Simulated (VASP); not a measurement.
# ReWO6 (Fm-3m) in VASP: single point with PBEsol

Aim: the single point of ReWO6 with PBEsol.

Program: VASP 6.6.1. These are calculated values, not measurements. Logs are shortened: lines on timing, memory, paths and dates and some standing lists are left out, and cuts for length are marked.

## Step 1: The cell of the first run

Symmetry: Fm-3m, No. 225, cubic system. The conventional cell has a = 7.545 Å, b = 7.545 Å, c = 7.545 Å, α = 90.00°, β = 90.00°, γ = 90.00°. Within 2.5 Å of Re (site symmetry m-3m) lie 6 O at 1.87 Å. W (site symmetry m-3m) has 6 O at 1.90 Å within 2.5 Å. O (site symmetry 4mm) has 1 Re at 1.87 Å and 1 W at 1.90 Å within 2.5 Å.

## Step 2: Single point, PBEsol

Contents of INCAR:

```
PREC     = Accurate       # precision mode
ENCUT    = 600            # plane-wave cutoff, eV
EDIFF    = 1E-6           # SCF threshold, eV
ISMEAR   = 1              # smearing method
SIGMA    = 0.05           # smearing width, eV
LREAL    = False          # projectors in reciprocal space
LASPH    = True           # aspherical terms in the spheres
NELM     = 120            # most SCF steps
ALGO     = Normal         # electronic algorithm
ISIF     = 2              # what is computed and relaxed
LWAVE    = False          # write WAVECAR
LCHARG   = False          # write CHGCAR
GGA      = PS             # functional
NBANDS   = 38             # bands
GGA_COMPAT= False
```

Contents of KPOINTS:

```
Automatic mesh
0
Gamma
  5 5 5
```

Contents of POSCAR:

```
ReWO6
1.0
    0.0000000000      3.7724010746      3.7724010746
    3.7724010746      0.0000000000      3.7724010746
    3.7724010746      3.7724010746      0.0000000000
Re W O
1 1 6
Direct
    0.5000000000      0.5000000000      0.5000000000
    0.0000000000      0.0000000000      0.0000000000
    0.7477716853      0.7477716853      0.2522283147
    0.2522283147      0.2522283147      0.7477716853
    0.7477716853      0.2522283147      0.7477716853
    0.7477716853      0.2522283147      0.2522283147
    0.2522283147      0.7477716853      0.7477716853
    0.2522283147      0.7477716853      0.2522283147
```

Potentials or basis: VASP PAW PBE potentials, release 64 (Re, W_sv, O).

Run with:

```
cat potpaw_PBE.64/Re/POTCAR potpaw_PBE.64/W_sv/POTCAR potpaw_PBE.64/O/POTCAR > POTCAR
mpirun -np 1 vasp_std > vasp.out
```

OUTCAR:

```text
PREC = Accurate
   ENCUT = 600
   EDIFF = 1E-6
   ISMEAR = 1
   LREAL = False
   LASPH = True
   NELM = 120
   ISIF = 2
   GGA = PS

 ion  position               nearest neighbor table
   1  0.500  0.500  0.500-   3 1.87   4 1.87   5 1.87   6 1.87   7 1.87   8 1.87
   2  0.000  0.000  0.000-   3 1.90   4 1.90   5 1.90   6 1.90   7 1.90   8 1.90
   3  0.748  0.748  0.252-   1 1.87   2 1.90
   4  0.252  0.252  0.748-   1 1.87   2 1.90
   5  0.748  0.252  0.748-   1 1.87   2 1.90
   6  0.748  0.252  0.252-   1 1.87   2 1.90
   7  0.252  0.748  0.748-   1 1.87   2 1.90
   8  0.252  0.748  0.252-   1 1.87   2 1.90

  LATTYP: Found a face centered cubic cell.
 ALAT       =     7.5448021492

  Lattice vectors:

 A1 = (   0.0000000000,   3.7724010746,   3.7724010746)
 A2 = (   3.7724010746,   0.0000000000,   3.7724010746)
 A3 = (   3.7724010746,   3.7724010746,   0.0000000000)

Analysis of symmetry for initial positions (statically):
=====================================================================
 Subroutine PRICEL returns:
 Original cell was already a primitive cell.

 Routine SETGRP: Setting up the symmetry group for a
 face centered cubic supercell.

 Subroutine GETGRP returns: Found 48 space group operations
 (whereof 48 operations were pure point group operations)
 out of a pool of 48 trial point group operations.

The static configuration has the point symmetry O_h .

Analysis of symmetry for dynamics (positions and initial velocities):
=====================================================================
 Subroutine PRICEL returns:
 Original cell was already a primitive cell.

 Routine SETGRP: Setting up the symmetry group for a
 face centered cubic supercell.

 Subroutine GETGRP returns: Found 48 space group operations
 (whereof 48 operations were pure point group operations)
 out of a pool of 48 trial point group operations.

The dynamic configuration has the point symmetry O_h .

 Subroutine INISYM returns: Found 48 space group operations
 (whereof 48 operations are pure point group operations),
 and found     1 'primitive' translations

----------------------------------------------------------------------------------------

                                     Primitive cell

  volume of cell :     107.3702

  direct lattice vectors                    reciprocal lattice vectors
     0.000000000  3.772401075  3.772401075    -0.132541580  0.132541580  0.132541580
     3.772401075  0.000000000  3.772401075     0.132541580 -0.132541580  0.132541580
     3.772401075  3.772401075  0.000000000     0.132541580  0.132541580 -0.132541580

  length of vectors
     5.334980762  5.334980762  5.334980762     0.229568751  0.229568751  0.229568751

  position of ions in fractional coordinates (direct lattice)
     0.500000000  0.500000000  0.500000000
     0.000000000  0.000000000  0.000000000
     0.747771685  0.747771685  0.252228315
     0.252228315  0.252228315  0.747771685
     0.747771685  0.252228315  0.747771685
     0.747771685  0.252228315  0.252228315
     0.252228315  0.747771685  0.747771685
     0.252228315  0.747771685  0.252228315

  ion indices of the primitive-cell ions
   primitive index   ion index
                 1           1
                 2           2
                 3           3
                 4           4
                 5           5
                 6           6
                 7           7
                 8           8

----------------------------------------------------------------------------------------

 KPOINTS: Automatic mesh

Automatic generation of k-mesh.
 Grid dimensions read from file:
 generate k-points for:    5    5    5

 Generating k-lattice:

  Cartesian coordinates                     Fractional coordinates (reciprocal lattice)
    -0.026508316  0.026508316  0.026508316     0.200000000  0.000000000  0.000000000
     0.026508316 -0.026508316  0.026508316     0.000000000  0.200000000  0.000000000
     0.026508316  0.026508316 -0.026508316     0.000000000  0.000000000  0.200000000

  Length of vectors
     0.045913750  0.045913750  0.045913750

  Shift w.r.t. Gamma in fractional coordinates (k-lattice)
     0.000000000  0.000000000  0.000000000

 Subroutine IBZKPT returns following result:
 ===========================================

 Found     10 irreducible k-points:

 Following reciprocal coordinates:
            Coordinates               Weight
  0.000000  0.000000  0.000000      1.000000
  0.200000  0.000000  0.000000      8.000000
  0.400000  0.000000  0.000000      8.000000
  0.200000  0.200000  0.000000      6.000000
  0.400000  0.200000  0.000000     24.000000
 -0.400000  0.200000  0.000000     24.000000
 -0.200000  0.200000  0.000000     12.000000
  0.400000  0.400000  0.000000      6.000000
 -0.400000  0.400000  0.000000     12.000000
 -0.400000  0.400000  0.200000     24.000000
   k-points           NKPTS =     10   k-points in BZ     NKDIM =     10   number of bands    NBANDS=     38
   number of dos      NEDOS =    301   number of ions     NIONS =      8
   total plane-waves  NPLWV = 110592
   dimension x,y,z NGX =    48 NGY =   48 NGZ =   48
   dimension x,y,z NGXF=    96 NGYF=   96 NGZF=   96
   ions per type =               1   1   6
   NGX,Y,Z   is equivalent  to a cutoff of  14.96, 14.96, 14.96 a.u.
   NGXF,Y,Z  is equivalent  to a cutoff of  29.92, 29.92, 29.92 a.u.
 SYSTEM =  unknown system
   PREC   = accura    normal or accurate (medium, high low for compatibility)
   ISTART =      0    job   : 0-new  1-cont  2-samecut
   ICHARG =      2    charge: 1-file 2-atom 10-const
   ISPIN  =      1    spin polarized calculation?
   LNONCOLLINEAR =      F non collinear calculations
   LSORBIT =      F    spin-orbit coupling
   LASPH  =      T    aspherical Exc in radial PAW
   ENCUT  =  600.0 eV  44.10 Ry    6.64 a.u.  10.66 10.66 10.66*2*pi/ulx,y,z
   NELM   =    120;   NELMIN=  2; NELMDL= -5     # of ELM steps
   EDIFF  = 0.1E-05   stopping-criterion for ELM
   LREAL  =      F    real-space projection
   EDIFFG = 0.1E-04   stopping-criterion for IOM
   NSW    =      0    number of steps for IOM
   IBRION =     -1    ionic relax: 0-MD 1-quasi-New 2-CG
   NFREE  =      0    steps in history (QN), initial steepest desc. (CG)
   ISIF   =      2    stress and relaxation
   ISYM   =      2    0-nonsym 1-usesym 2-fastsym
   POTIM  = 0.5000    time-step for ionic-motion
   TEBEG  =    0.0;   TEEND  =   0.0 temperature during run
   PSTRESS=    0.0 pullay stress
   NELECT =      57.0000    total number of electrons
   NUPDOWN=      -1.0000    fix difference up-down
   EMIN   =  10.00;   EMAX   =-10.00  energy-range for DOS
   EFERMI =   0.00;   METHOD = LEGACY
   ISMEAR =     1;   SIGMA  =   0.05  broadening in eV -4-tet -1-fermi 0-gaus
   EFERMI_NEDOS =   21; number of points for ismear=-14 and -15
   IALGO  =     38    algorithm
   IMIX   =      4    mixing-type and parameters
     AMIX     =   0.40;   BMIX     =  1.00
     AMIX_MAG =   1.60;   BMIX_MAG =  1.00
  volume/ion in A,a.u.               =      13.42        90.57
  Fermi-wavevector in a.u.,A,eV,Ry     =   1.325578  2.504979 23.907570  1.757157
  Thomas-Fermi vector in A             =   2.455028
   LORBIT       =      0    0 simple, 1 ext, 2 COOP (PROOUT), +10 PAW based schemes
   GGA     = PS    functional components
   LHFCALC =     F    Hartree Fock is set to
   AEXX    =    0.0000 exact exchange contribution
   IVDW    =     0    specifies the selected vdW correction
   LEPSILON=     F    determine dielectric tensor
   LRPA    =     F    only Hartree local field effects (RPA)
 non-spin polarized calculation
 Methfessel and Paxton  Order N= 1 SIGMA  =   0.05
  energy-cutoff  :      600.00
  volume of cell :      107.37
 maximum number of plane-waves:      3647
 NGX is ok and might be reduce to    48
   NGX = 21   NGY = 21   NGZ = 21

 number of electron      57.0000001 magnetization

 Free energy of the ion-electron system (eV)
  ---------------------------------------------------
  ext. energy  EPLUGINS =         0.00000000
  ---------------------------------------------------
  free energy    TOTEN  =       -73.37325478 eV

  energy without entropy =      -73.37088344  energy(sigma->0) =      -73.37246434

 E-fermi :   2.1765     XC(G=0):  -9.9834

 val. band max:        2.1554768839   @ k =  -0.4000   0.4000   0.0000
 cond. band min:       2.1826088936   @ k =   0.2000   0.0000   0.0000
 fundamental gap:      0.0271320097
 Fermi energy:         2.1765404009

 k-point     1 :       0.0000    0.0000    0.0000
  band No.  band energies     occupation
      1     -73.1473      2.00000
      2     -37.4194      2.00000
      3     -37.4194      2.00000
      4     -37.4194      2.00000
      5     -17.4772      2.00000
      6     -16.6100      2.00000
[... 30 lines left out ...]
     37       8.0157      0.00000
     38      10.3173      0.00000

 k-point     2 :       0.2000    0.0000    0.0000
  band No.  band energies     occupation
      1     -73.1473      2.00000
      2     -37.4196      2.00000
      3     -37.4194      2.00000
      4     -37.4194      2.00000
      5     -17.3105      2.00000
      6     -16.5093      2.00000
[... 30 lines left out ...]
     37       8.5414      0.00000
     38      10.6563      0.00000

 k-point     3 :       0.4000    0.0000    0.0000
  band No.  band energies     occupation
      1     -73.1473      2.00000
      2     -37.4200      2.00000
      3     -37.4195      2.00000
      4     -37.4195      2.00000
      5     -16.8484      2.00000
      6     -16.2286      2.00000
[... 30 lines left out ...]
     37       9.8030      0.00000
[... 207 lines left out ...]
 k-point     9 :      -0.4000    0.4000    0.0000
  band No.  band energies     occupation
      1     -73.1473      2.00000
      2     -37.4198      2.00000
      3     -37.4197      2.00000
      4     -37.4196      2.00000
      5     -17.0306      2.00000
      6     -16.8582      2.00000
[... 30 lines left out ...]
     37      10.0729      0.00000
     38      11.0278      0.00000

 k-point    10 :      -0.4000    0.4000    0.2000
  band No.  band energies     occupation
      1     -73.1473      2.00000
      2     -37.4198      2.00000
      3     -37.4196      2.00000
      4     -37.4196      2.00000
      5     -16.9950      2.00000
      6     -16.7691      2.00000
[... 30 lines left out ...]
     37      10.4136      0.00000
     38      10.9976      0.00000

------------------------ aborting loop because EDIFF is reached ----------------------------------------

  FORCE on cell =-STRESS in cart. coord.  units (eV):
  Direction    XX          YY          ZZ          XY          YZ          ZX
  --------------------------------------------------------------------------------------
  -------------------------------------------------------------------------------------
  Total        1.9657482      1.9657482      1.9657482     -0.0000000      0.0000000      0.0000000
  in kB       29.3328929     29.3328929     29.3328929     -0.0000000      0.0000000      0.0000000
  external PRESSURE =      29.3328929 kB  Pullay stress =       0.0000000 kB

 VOLUME and BASIS-vectors are now :
 -----------------------------------------------------------------------------
  energy-cutoff  :      600.00
  volume of cell :      107.37
      direct lattice vectors                 reciprocal lattice vectors
     0.000000000  3.772401075  3.772401075    -0.132541580  0.132541580  0.132541580
     3.772401075  0.000000000  3.772401075     0.132541580 -0.132541580  0.132541580
     3.772401075  3.772401075  0.000000000     0.132541580  0.132541580 -0.132541580

 POSITION                                       TOTAL-FORCE (eV/Angst)
 -----------------------------------------------------------------------------------
      3.77240      3.77240      3.77240        -0.000000      0.000000      0.000000
      0.00000      0.00000      0.00000        -0.000000      0.000000      0.000000
      3.77240      3.77240      5.64179        -0.000000      0.000000      0.281470
      3.77240      3.77240      1.90301        -0.000000      0.000000     -0.281470
      3.77240      5.64179      3.77240        -0.000000      0.281470      0.000000
      1.90301      3.77240      3.77240        -0.281470      0.000000      0.000000
      5.64179      3.77240      3.77240         0.281470      0.000000      0.000000
      3.77240      1.90301      3.77240        -0.000000     -0.281470      0.000000
 -----------------------------------------------------------------------------------
    total drift:                                0.000000      0.000000      0.000000

  FREE ENERGIE OF THE ION-ELECTRON SYSTEM (eV)
  ---------------------------------------------------
  free  energy   TOTEN  =       -73.3732547843 eV

  energy  without entropy=      -73.3708834388  energy(sigma->0) =      -73.37246434
```

It took 2.1 min on 1 thread of Intel Xeon 8481C, shared host; peak memory 0.34 GiB.

What came out:

| Property | Result |
| --- | --- |
| Free energy | -73.3733 eV |
| Pressure | 2.9 GPa |
| Largest force | 0.281 eV/Å |
| Band gap on the k mesh | zero (an odd number of electrons rules out a gap without spin polarisation) |

Forces on the atoms (eV/Å):
```
Re   0.000  0.000  0.000
W    0.000  0.000  0.000
O    0.000  0.000  0.281
O    0.000  0.000 -0.281
O    0.000  0.281  0.000
O   -0.281  0.000  0.000
O    0.281  0.000  0.000
O    0.000 -0.281  0.000
```

Levels at points of the mesh, in eV from the Fermi level:
| k point | band 26 | band 27 | band 28 | band 29 | band 30 | band 31 | band 32 | band 33 |
| --- | --- | --- | --- | --- | --- | --- | --- | --- |
| (0.00, 0.00, 0.00) | -1.07 | -1.07 | -1.07 | -1.02 | -1.02 | -1.02 | 4.05 | 4.05 |

Caveat: the PAW data sets were made with another functional, which shifts forces and pressure a little; spin-orbit coupling is left out, which moves the levels of the heavy elements; an odd number of electrons without spin polarisation forces a metal; a magnetic or distorted state may lie lower.

The gap in the log of VASP goes by the Fermi energy; the results here count the filled bands.